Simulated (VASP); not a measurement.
# LiMg2 in VASP: further runs, part 2 of 2

VASP 6.6.1. Earlier steps stand in the parts before.

## Step 3: Single point, r2SCAN (equal strain along all axes, cell held: -2.0 %, then relaxed in part)

POSCAR

```
LiMg2
1.0
    3.3815165206      0.0000000000      0.0000000000
    0.0000000000      3.3815165206      0.0000000000
    0.0000000000      0.0000000000     10.2491928768
Li Mg
2 4
Direct
    0.5000000000      0.5000000000      0.0000000000
    0.0000000000      0.0000000000      0.5000000000
    0.5000000000      0.5000000000      0.3422517449
    0.0000000000      0.0000000000      0.1577482551
    0.0000000000      0.0000000000      0.8422517449
    0.5000000000      0.5000000000      0.6577482551
```

INCAR.step1

```
SYSTEM = LiMg2
ALGO = Normal
EDIFF = 1E-4
ENCUT = 520
GGA = PE
ISMEAR = 0
LASPH = .TRUE.
LCHARG = .FALSE.
LREAL = .FALSE.
LWAVE = .TRUE.
NBANDS = 16
NELM = 100
PREC = Accurate
SIGMA = 0.1
```

INCAR.step2

```
SYSTEM = LiMg2
ALGO = Normal
EDIFF = 1E-6
ENCUT = 520
ISIF = 2
ISMEAR = 0
ISTART = 1
LASPH = .TRUE.
LCHARG = .FALSE.
LMIXTAU = .TRUE.
LREAL = .FALSE.
LWAVE = .FALSE.
METAGGA = R2SCAN
NBANDS = 16
NELM = 100
PREC = Accurate
SIGMA = 0.1
```

KPOINTS

```
k-points
0
G
  10 10 4
  0 0 0
```

Potentials or basis: VASP PAW PBE potentials, release 64 (Li_sv, Mg).

Command:

```
$ cat potpaw_PBE.64/Li_sv/POTCAR potpaw_PBE.64/Mg/POTCAR > POTCAR
$ cp INCAR.step1 INCAR
$ mpirun -np 1 vasp_std > vasp.out
$ cp INCAR.step2 INCAR
$ mpirun -np 1 vasp_std > vasp.out
```

OUTCAR:

```text
SYSTEM = LiMg2
   EDIFF = 1E-6
   ENCUT = 520
   ISIF = 2
   ISMEAR = 0
   ISTART = 1
   LASPH = .TRUE.
   LREAL = .FALSE.
   METAGGA = R2SCAN
   NELM = 100
   PREC = Accurate

 ion  position               nearest neighbor table
   1  0.500  0.500  0.000-   4 2.89   5 2.89   4 2.89   5 2.89   4 2.89   5 2.89   4 2.89   5 2.89

   2  0.000  0.000  0.500-   3 2.89   6 2.89   3 2.89   6 2.89   3 2.89   6 2.89   3 2.89   6 2.89

[... 688 lines left out ...]
  -------------------------------------------------------------------------------------
  Total        1.2363205      1.2363205      1.4790026      0.0000000      0.0000000     -0.0000000
  in kB       16.9016449     16.9016449     20.2193327      0.0000000      0.0000000     -0.0000000
  external PRESSURE =      18.0075408 kB  Pullay stress =       0.0000000 kB

 VOLUME and BASIS-vectors are now :
 -----------------------------------------------------------------------------
  energy-cutoff  :      520.00
  volume of cell :      117.20
      direct lattice vectors                 reciprocal lattice vectors
     3.381516521  0.000000000  0.000000000     0.295725304  0.000000000  0.000000000
     0.000000000  3.381516521  0.000000000     0.000000000  0.295725304  0.000000000
     0.000000000  0.000000000 10.249192877     0.000000000  0.000000000  0.097568659

 POSITION                                       TOTAL-FORCE (eV/Angst)
 -----------------------------------------------------------------------------------
      1.69076      1.69076      0.00000        -0.000000     -0.000000     -0.000000
      0.00000      0.00000      5.12460        -0.000000     -0.000000     -0.000000
      1.69076      1.69076      3.50780        -0.000000      0.000000      0.000563
      0.00000      0.00000      1.61679         0.000000     -0.000000     -0.000563
      0.00000      0.00000      8.63240        -0.000000      0.000000      0.000563
      1.69076      1.69076      6.74139         0.000000      0.000000     -0.000563
 -----------------------------------------------------------------------------------
    total drift:                                0.000000      0.000000      0.000000

  FREE ENERGIE OF THE ION-ELECTRON SYSTEM (eV)
  ---------------------------------------------------
  free  energy   TOTEN  =       -21.6794377597 eV

  energy  without entropy=      -21.6690791466  energy(sigma->0) =      -21.67425845
```

OUTCAR.step1:

```text
SYSTEM = LiMg2
   EDIFF = 1E-4
   ENCUT = 520
   GGA = PE
   ISMEAR = 0
[... 716 lines left out ...]
      1.69076      1.69076      3.50780        -0.000000     -0.000000      0.014152
      0.00000      0.00000      1.61679        -0.000000     -0.000000     -0.014152
      0.00000      0.00000      8.63240        -0.000000      0.000000      0.014152
      1.69076      1.69076      6.74139         0.000000     -0.000000     -0.014152
 -----------------------------------------------------------------------------------
    total drift:                                0.000000      0.000000      0.000000

  FREE ENERGIE OF THE ION-ELECTRON SYSTEM (eV)
  ---------------------------------------------------
  free  energy   TOTEN  =       -10.1321830634 eV

  energy  without entropy=      -10.1219200072  energy(sigma->0) =      -10.12705154
```

OSZICAR.step1:

```text
N       E                     dE             d eps       ncg     rms          rms(c)
DAV:   1     0.336299237650E+02    0.33630E+02   -0.51984E+03  2016   0.744E+02
DAV:   2    -0.298862122089E+01   -0.36619E+02   -0.34891E+02  2536   0.150E+02
DAV:   3    -0.102959429217E+02   -0.73073E+01   -0.71835E+01  3896   0.313E+01
DAV:   4    -0.104107483004E+02   -0.11481E+00   -0.11477E+00  2336   0.734E+00
DAV:   5    -0.104133356872E+02   -0.25874E-02   -0.25872E-02  3064   0.868E-01    0.182E+00
DAV:   6    -0.102005118746E+02    0.21282E+00   -0.17083E-01  2272   0.145E+00    0.105E+00
DAV:   7    -0.101373179432E+02    0.63194E-01   -0.11300E-01  2488   0.116E+00    0.350E-01
DAV:   8    -0.101323097233E+02    0.50082E-02   -0.16441E-02  2512   0.553E-01    0.482E-02
DAV:   9    -0.101322641224E+02    0.45601E-04   -0.13789E-03  2432   0.151E-01    0.310E-02
DAV:  10    -0.101321830634E+02    0.81059E-04   -0.23991E-04  2464   0.701E-02
   1 F= -.10132183E+02 E0= -.10127052E+02  d E =-.102631E-01
```

It took 6 min on 1 thread of AMD EPYC 9R45 (Zen 5), shared host; peak memory 0.28 GiB.

Results:

```
Free energy            : -21.6794 eV
Band gap on the k mesh : zero (bands 7 and 8 overlap by 3.72 eV)
```

Caveat: the cell differs from its parent crystal (equal strain along all axes, cell held: -2.0 %, then relaxed in part); the cutoff is under 1.25 times the usual one of these potentials, so pressure, stress and relaxed cells hold a basis-set (Pulay) error; the PAW data sets were made with another functional, which shifts forces and pressure a little.

## Step 4: Single point, r2SCAN (equal strain along all axes, cell held: +1.0 %, then relaxed in part)

POSCAR

```
LiMg2
1.0
    3.4850323325      0.0000000000      0.0000000000
    0.0000000000      3.4850323325      0.0000000000
    0.0000000000      0.0000000000     10.5629436792
Li Mg
2 4
Direct
    0.5000000000      0.5000000000      0.0000000000
    0.0000000000      0.0000000000      0.5000000000
    0.5000000000      0.5000000000      0.3407810622
    0.0000000000      0.0000000000      0.1592189378
    0.0000000000      0.0000000000      0.8407810622
    0.5000000000      0.5000000000      0.6592189378
```

INCAR.step1

```
SYSTEM = LiMg2
ALGO     = Normal         ! electronic algorithm
EDIFF    = 1E-4           ! SCF threshold, eV
ENCUT    = 520            ! plane-wave cutoff, eV
GGA      = PE             ! functional
ISMEAR   = 0              ! smearing method
LASPH    = .True.         ! aspherical terms in the spheres
LCHARG   = .False.        ! write CHGCAR
LREAL    = .False.        ! projectors in reciprocal space
LWAVE    = .True.         ! write WAVECAR
NBANDS   = 16             ! bands
NELM     = 100            ! most SCF steps
PREC     = Accurate       ! precision mode
SIGMA    = 0.1            ! smearing width, eV
```

INCAR.step2

```
SYSTEM = LiMg2
ALGO     = Normal         ! electronic algorithm
EDIFF    = 1E-6           ! SCF threshold, eV
ENCUT    = 520            ! plane-wave cutoff, eV
ISIF     = 2              ! what is computed and relaxed
ISMEAR   = 0              ! smearing method
ISTART   = 1            
LASPH    = .True.         ! aspherical terms in the spheres
LCHARG   = .True.         ! write CHGCAR
LELF     = .True.         ! ELF
LMIXTAU  = .True.       
LREAL    = .False.        ! projectors in reciprocal space
LVHAR    = .True.       
LWAVE    = .False.        ! write WAVECAR
METAGGA  = R2SCAN         ! meta-GGA
NBANDS   = 16             ! bands
NELM     = 100            ! most SCF steps
PREC     = Accurate       ! precision mode
SIGMA    = 0.1            ! smearing width, eV
```

KPOINTS

```
k-points
0
Gamma
  10 10 4
  0 0 0
```

Command:

```
$ cat potpaw_PBE.64/Li_sv/POTCAR potpaw_PBE.64/Mg/POTCAR > POTCAR
$ cp INCAR.step1 INCAR
$ mpirun -np 1 vasp_std > vasp.out
$ cp INCAR.step2 INCAR
$ mpirun -np 1 vasp_std > vasp.out
```

Run time: 5.9 min. Hardware: 1 thread of AMD EPYC 9R45 (Zen 5), shared host; peak memory 0.29 GiB.

It converged, with:

```yaml
Free_energy: -21.7060 eV
Largest_force: 0.006 eV/Å
Band_gap_on_the_k_mesh: zero (bands 7 and 8 overlap by 3.53 eV)
```

Forces on the atoms (eV/Å):
```
Li   0.000  0.000  0.000
Li   0.000  0.000  0.000
Mg   0.000  0.000 -0.006
Mg   0.000  0.000  0.006
Mg   0.000  0.000 -0.006
Mg   0.000  0.000  0.006
```

Levels at points of the mesh, in eV from the Fermi level:
```
           k point  band 3  band 4  band 5  band 6  band 7  band 8  band 9  band 10  band 11  band 12
(0.00, 0.00, 0.00)   -6.48   -5.66   -4.42   -1.25   -0.80    4.84    5.09     5.09     5.35     5.43
(0.50, 0.00, 0.00)   -3.47   -3.47   -2.45   -2.45   -1.59   -1.59    2.08     2.08     2.45     2.45
(0.50, 0.50, 0.00)   -0.96   -0.96    0.30    0.30    0.37    0.37    0.49     0.49     1.11     1.11
(0.00, 0.00, 0.50)   -6.19   -6.19   -3.25   -3.25    1.81    1.81    5.41     5.41     5.41     5.41
(0.50, 0.00, 0.50)   -3.37   -3.37   -2.80   -2.80   -1.00   -1.00    0.71     0.71     4.60     4.60
(0.50, 0.50, 0.50)   -0.62   -0.62   -0.62   -0.62    0.38    0.38    1.07     1.07     2.09     2.09
```

Caveat: the cell differs from its parent crystal (equal strain along all axes, cell held: +1.0 %, then relaxed in part); the cutoff is under 1.25 times the usual one of these potentials, so pressure, stress and relaxed cells hold a basis-set (Pulay) error; the PAW data sets were made with another functional, which shifts forces and pressure a little.

## Step 5: Overview

```csv
cell,k mesh,gap on the mesh (eV)
"a = 5.770, b = 5.770, c = 3.451 Å, angles 107.4, 107.4, 34.8°, 3 atoms, atomic positions A",12 × 12 × 12,none
"a = 3.382, b = 3.382, c = 10.249 Å, 6 atoms, atomic positions B",10 × 10 × 4,none
"a = 3.485, b = 3.485, c = 10.563 Å, 6 atoms, atomic positions C",10 × 10 × 4,none
```

Alike in all rows: task single point; level r2SCAN; potentials or basis VASP PAW PBE potentials, release 64 (Li_sv, Mg); no spin polarisation; cutoff (eV) 520; smearing gaussian 0.1 eV.

Caveats: the cutoff is under 1.25 times the usual one of these potentials, so pressure, stress and relaxed cells hold a basis-set (Pulay) error; the PAW data sets were made with another functional, which shifts forces and pressure a little.

Total energies depend on the potentials used, so only differences within one code and one set of settings carry meaning.
